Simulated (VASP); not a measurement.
# HfCo (Pm-3m) in VASP: single point with r2SCAN

Aim: the single point of HfCo with r2SCAN.

Everything below comes from runs of VASP 6.6.1. Logs are shortened: lines on timing, memory, paths and dates and some standing lists are left out, and cuts for length are marked.

**1. The cell of the first run**

The structure is cubic, space group Pm-3m (No. 221). The conventional cell has a = 3.215 Å, b = 3.215 Å, c = 3.215 Å, α = 90.00°, β = 90.00°, γ = 90.00°. Within 3.7 Å of Hf (site symmetry m-3m) lie 8 Co at 2.78 Å and 6 Hf at 3.22 Å. Co (site symmetry m-3m) has 8 Hf at 2.78 Å and 6 Co at 3.22 Å within 3.7 Å.

**2. Single point, r2SCAN**

Input file POSCAR:

```
HfCo
1.0
    3.2150100000      0.0000000000      0.0000000000
    0.0000000000      3.2150100000      0.0000000000
    0.0000000000      0.0000000000      3.2150100000
Hf Co
1 1
Direct
    0.5000000000      0.5000000000      0.5000000000
    0.0000000000      0.0000000000      0.0000000000
```

Input file INCAR.step1:

```
PREC = Accurate
ENCUT = 520
ISMEAR = -1
SIGMA = 0.0473
LREAL = False
LASPH = True
NELM = 60
NBANDS = 16
GGA = PE
ALGO = Normal
EDIFF = 1E-4
LWAVE = True
LCHARG = False
```

Input file INCAR.step2:

```
PREC = Accurate
ENCUT = 520
EDIFF = 1E-7
ISMEAR = -1
SIGMA = 0.0473
LREAL = False
LASPH = True
NELM = 60
ALGO = Normal
ISIF = 2
LWAVE = False
LCHARG = False
METAGGA = R2SCAN
LMIXTAU = True
NBANDS = 16
ISTART = 1
```

Input file KPOINTS:

```
regular mesh
0
Gamma
  10 10 10
```

Potentials or basis: VASP PAW PBE potentials, release 64 (Hf_pv, Co).

The run is started by

```
> cat potpaw_PBE.64/Hf_pv/POTCAR potpaw_PBE.64/Co/POTCAR > POTCAR
> cp INCAR.step1 INCAR
> mpirun -np 1 vasp_std > vasp.out
> cp INCAR.step2 INCAR
> mpirun -np 1 vasp_std > vasp.out
```

OUTCAR:

```text
PREC = Accurate
   ENCUT = 520
   EDIFF = 1E-7
   ISMEAR = -1
   LREAL = False
   LASPH = True
   NELM = 60
   ISIF = 2
   METAGGA = R2SCAN
   ISTART = 1

 ion  position               nearest neighbor table
   1  0.500  0.500  0.500-   2 2.78   2 2.78   2 2.78   2 2.78   2 2.78   2 2.78   2 2.78   2 2.78

   2  0.000  0.000  0.000-   1 2.78   1 2.78   1 2.78   1 2.78   1 2.78   1 2.78   1 2.78   1 2.78

  LATTYP: Found a simple cubic cell.
 ALAT       =     3.2150100000

  Lattice vectors:

 A1 = (   3.2150100000,   0.0000000000,   0.0000000000)
 A2 = (   0.0000000000,   3.2150100000,   0.0000000000)
 A3 = (   0.0000000000,   0.0000000000,   3.2150100000)

Analysis of symmetry for initial positions (statically):
=====================================================================
 Subroutine PRICEL returns:
 Original cell was already a primitive cell.

 Routine SETGRP: Setting up the symmetry group for a
 simple cubic supercell.

 Subroutine GETGRP returns: Found 48 space group operations
 (whereof 48 operations were pure point group operations)
 out of a pool of 48 trial point group operations.

The static configuration has the point symmetry O_h .

Analysis of symmetry for dynamics (positions and initial velocities):
=====================================================================
 Subroutine PRICEL returns:
 Original cell was already a primitive cell.

 Routine SETGRP: Setting up the symmetry group for a
 simple cubic supercell.

 Subroutine GETGRP returns: Found 48 space group operations
 (whereof 48 operations were pure point group operations)
 out of a pool of 48 trial point group operations.

The dynamic configuration has the point symmetry O_h .

 Subroutine INISYM returns: Found 48 space group operations
 (whereof 48 operations are pure point group operations),
 and found     1 'primitive' translations

----------------------------------------------------------------------------------------

                                     Primitive cell

  volume of cell :      33.2313

  direct lattice vectors                    reciprocal lattice vectors
     3.215010000  0.000000000  0.000000000     0.311041023  0.000000000  0.000000000
     0.000000000  3.215010000  0.000000000     0.000000000  0.311041023  0.000000000
     0.000000000  0.000000000  3.215010000     0.000000000  0.000000000  0.311041023

  length of vectors
     3.215010000  3.215010000  3.215010000     0.311041023  0.311041023  0.311041023

  position of ions in fractional coordinates (direct lattice)
     0.500000000  0.500000000  0.500000000
     0.000000000  0.000000000  0.000000000

  ion indices of the primitive-cell ions
   primitive index   ion index
                 1           1
                 2           2

----------------------------------------------------------------------------------------

 KPOINTS: regular mesh

Automatic generation of k-mesh.
 Grid dimensions read from file:
 generate k-points for:   10   10   10

 Generating k-lattice:

  Cartesian coordinates                     Fractional coordinates (reciprocal lattice)
     0.031104102  0.000000000  0.000000000     0.100000000  0.000000000  0.000000000
     0.000000000  0.031104102  0.000000000     0.000000000  0.100000000  0.000000000
     0.000000000  0.000000000  0.031104102     0.000000000  0.000000000  0.100000000

  Length of vectors
     0.031104102  0.031104102  0.031104102

  Shift w.r.t. Gamma in fractional coordinates (k-lattice)
     0.000000000  0.000000000  0.000000000

 Subroutine IBZKPT returns following result:
 ===========================================

 Found     56 irreducible k-points:

 Following reciprocal coordinates:
            Coordinates               Weight
  0.000000  0.000000  0.000000      1.000000
  0.100000  0.000000  0.000000      6.000000
  0.200000  0.000000  0.000000      6.000000
  0.300000  0.000000  0.000000      6.000000
  0.400000  0.000000  0.000000      6.000000
  0.500000  0.000000  0.000000      3.000000
[... 16 lines left out ...]
  0.200000  0.100000  0.100000     24.000000
  0.300000  0.100000  0.100000     24.000000
 [... further k-points ...]
   k-points           NKPTS =     56   k-points in BZ     NKDIM =     56   number of bands    NBANDS=     16
   number of dos      NEDOS =    301   number of ions     NIONS =      2
   total plane-waves  NPLWV =  13824
   dimension x,y,z NGX =    24 NGY =   24 NGZ =   24
   dimension x,y,z NGXF=    48 NGYF=   48 NGZF=   48
   ions per type =               1   1
   NGX,Y,Z   is equivalent  to a cutoff of  12.41, 12.41, 12.41 a.u.
   NGXF,Y,Z  is equivalent  to a cutoff of  24.82, 24.82, 24.82 a.u.
 SYSTEM =  unknown system
   PREC   = accura    normal or accurate (medium, high low for compatibility)
   ISTART =      1    job   : 0-new  1-cont  2-samecut
   ICHARG =      0    charge: 1-file 2-atom 10-const
   ISPIN  =      1    spin polarized calculation?
   LNONCOLLINEAR =      F non collinear calculations
   LSORBIT =      F    spin-orbit coupling
   LASPH  =      T    aspherical Exc in radial PAW
   ENCUT  =  520.0 eV  38.22 Ry    6.18 a.u.   5.98  5.98  5.98*2*pi/ulx,y,z
   NELM   =     60;   NELMIN=  2; NELMDL=  0     # of ELM steps
   EDIFF  = 0.1E-06   stopping-criterion for ELM
   LREAL  =      F    real-space projection
   EDIFFG = 0.1E-05   stopping-criterion for IOM
   NSW    =      0    number of steps for IOM
   IBRION =     -1    ionic relax: 0-MD 1-quasi-New 2-CG
   NFREE  =      0    steps in history (QN), initial steepest desc. (CG)
   ISIF   =      2    stress and relaxation
   ISYM   =      2    0-nonsym 1-usesym 2-fastsym
   POTIM  = 0.5000    time-step for ionic-motion
   TEBEG  =    0.0;   TEEND  =   0.0 temperature during run
   PSTRESS=    0.0 pullay stress
   NELECT =      19.0000    total number of electrons
   NUPDOWN=      -1.0000    fix difference up-down
   EMIN   =  10.00;   EMAX   =-10.00  energy-range for DOS
   EFERMI =   0.00;   METHOD = LEGACY
   ISMEAR =    -1;   SIGMA  =   0.05  broadening in eV -4-tet -1-fermi 0-gaus
   EFERMI_NEDOS =   21; number of points for ismear=-14 and -15
   IALGO  =     38    algorithm
   IMIX   =      4    mixing-type and parameters
     AMIX     =   0.40;   BMIX     =  1.00
     AMIX_MAG =   1.60;   BMIX_MAG =  1.00
  volume/ion in A,a.u.               =      16.62       112.13
  Fermi-wavevector in a.u.,A,eV,Ry     =   1.358763  2.567690 25.119577  1.846237
  Thomas-Fermi vector in A             =   2.485569
   LORBIT       =      0    0 simple, 1 ext, 2 COOP (PROOUT), +10 PAW based schemes
   METAGGA = R2SCAN    functional components
   LHFCALC =     F    Hartree Fock is set to
   AEXX    =    0.0000 exact exchange contribution
   IVDW    =     0    specifies the selected vdW correction
   LEPSILON=     F    determine dielectric tensor
   LRPA    =     F    only Hartree local field effects (RPA)
 non-spin polarized calculation
  energy-cutoff  :      520.00
  volume of cell :       33.23
 maximum number of plane-waves:       916
 NGX is ok and might be reduce to    24
   NGX = 11   NGY = 11   NGZ = 11

 number of electron      18.9999997 magnetization

 Free energy of the ion-electron system (eV)
  ---------------------------------------------------
  ext. energy  EPLUGINS =         0.00000000
  ---------------------------------------------------
  free energy    TOTEN  =       -58.80074047 eV

  energy without entropy =      -58.77672562  energy(sigma->0) =      -58.78873304

 E-fermi :   6.6023     XC(G=0): -12.9856

 val. band max:        6.5981178297   @ k =   0.4000   0.3000   0.3000
 cond. band min:       6.6077678503   @ k =   0.5000   0.5000   0.1000
 fundamental gap:      0.0096500206
 Fermi energy:         6.6022697147

 k-point     1 :       0.0000    0.0000    0.0000
  band No.  band energies     occupation
      1     -25.2905      2.00000
      2     -25.2905      2.00000
      3     -25.2905      2.00000
      4      -1.7925      2.00000
      5       3.0407      2.00000
      6       3.0407      2.00000
[... 8 lines left out ...]
     15      14.3857      0.00000
     16      14.3857      0.00000

 k-point     2 :       0.1000    0.0000    0.0000
  band No.  band energies     occupation
      1     -25.3296      2.00000
      2     -25.2875      2.00000
      3     -25.2875      2.00000
      4      -1.5844      2.00000
      5       3.1356      2.00000
      6       3.1377      2.00000
[... 8 lines left out ...]
     15      13.7454      0.00000
     16      15.2572      0.00000

 k-point     3 :       0.2000    0.0000    0.0000
  band No.  band energies     occupation
      1     -25.4307      2.00000
      2     -25.2795      2.00000
      3     -25.2795      2.00000
      4      -0.9877      2.00000
      5       3.3598      2.00000
      6       3.4111      2.00000
[... 8 lines left out ...]
     15      12.6758      0.00000
     16      16.8650      0.00000

 k-point     4 :       0.3000    0.0000    0.0000
  band No.  band energies     occupation
      1     -25.5531      2.00000
      2     -25.2697      2.00000
      3     -25.2697      2.00000
      4      -0.0793      2.00000
      5       3.4960      2.00000
      6       3.8347      2.00000
[... 8 lines left out ...]
     15      12.3157      0.00000
     16      18.0035      0.00000
[... 324 lines left out ...]
 k-point    22 :       0.1000    0.1000    0.1000
  band No.  band energies     occupation
      1     -25.3280      2.00000
      2     -25.3205      2.00000
      3     -25.3205      2.00000
      4      -1.1783      2.00000
      5       3.3215      2.00000
      6       3.3215      2.00000
[... 8 lines left out ...]
     15      15.0978      0.00000
     16      15.0978      0.00000

 k-point    23 :       0.2000    0.1000    0.1000
  band No.  band energies     occupation
      1     -25.4231      2.00000
      2     -25.3160      2.00000
      3     -25.3123      2.00000
      4      -0.6030      2.00000
      5       3.5479      2.00000
      6       3.5572      2.00000
[... 8 lines left out ...]
     15      13.9484      0.00000
     16      16.4291      0.00000

 k-point    24 :       0.3000    0.1000    0.1000
  band No.  band energies     occupation
      1     -25.5438      2.00000
      2     -25.3048      2.00000
      3     -25.3021      2.00000
      4       0.2671      2.00000
      5       3.6602      2.00000
      6       3.9091      2.00000
[... 8 lines left out ...]
     15      13.1264      0.00000
     16      17.5611      0.00000

 [... further k-points ...]
[... 5 lines left out ...]
  --------------------------------------------------------------------------------------
  -------------------------------------------------------------------------------------
  Total       -2.6857458     -2.6857458     -2.6857458      0.0000000      0.0000000      0.0000000
  in kB     -129.4876960   -129.4876960   -129.4876960      0.0000000      0.0000000      0.0000000
  external PRESSURE =    -129.4876960 kB  Pullay stress =       0.0000000 kB

 VOLUME and BASIS-vectors are now :
 -----------------------------------------------------------------------------
  energy-cutoff  :      520.00
  volume of cell :       33.23
      direct lattice vectors                 reciprocal lattice vectors
     3.215010000  0.000000000  0.000000000     0.311041023  0.000000000  0.000000000
     0.000000000  3.215010000  0.000000000     0.000000000  0.311041023  0.000000000
     0.000000000  0.000000000  3.215010000     0.000000000  0.000000000  0.311041023

 POSITION                                       TOTAL-FORCE (eV/Angst)
 -----------------------------------------------------------------------------------
      1.60750      1.60750      1.60750         0.000000      0.000000      0.000000
      0.00000      0.00000      0.00000         0.000000      0.000000      0.000000
 -----------------------------------------------------------------------------------
    total drift:                                0.000000      0.000000     -0.000000

  FREE ENERGIE OF THE ION-ELECTRON SYSTEM (eV)
  ---------------------------------------------------
  free  energy   TOTEN  =       -58.8007404675 eV

  energy  without entropy=      -58.7767256176  energy(sigma->0) =      -58.78873304
```

Wall time 72 s (1 thread of AMD EPYC 9R45 (Zen 5), shared host); peak memory 0.14 GiB.

What came out:

```yaml
Free_energy: -58.8007 eV
Pressure: -12.9 GPa
```

Caveat: the PAW data sets were made with another functional, which shifts forces and pressure a little; spin-orbit coupling is left out, which moves the levels of the heavy elements.
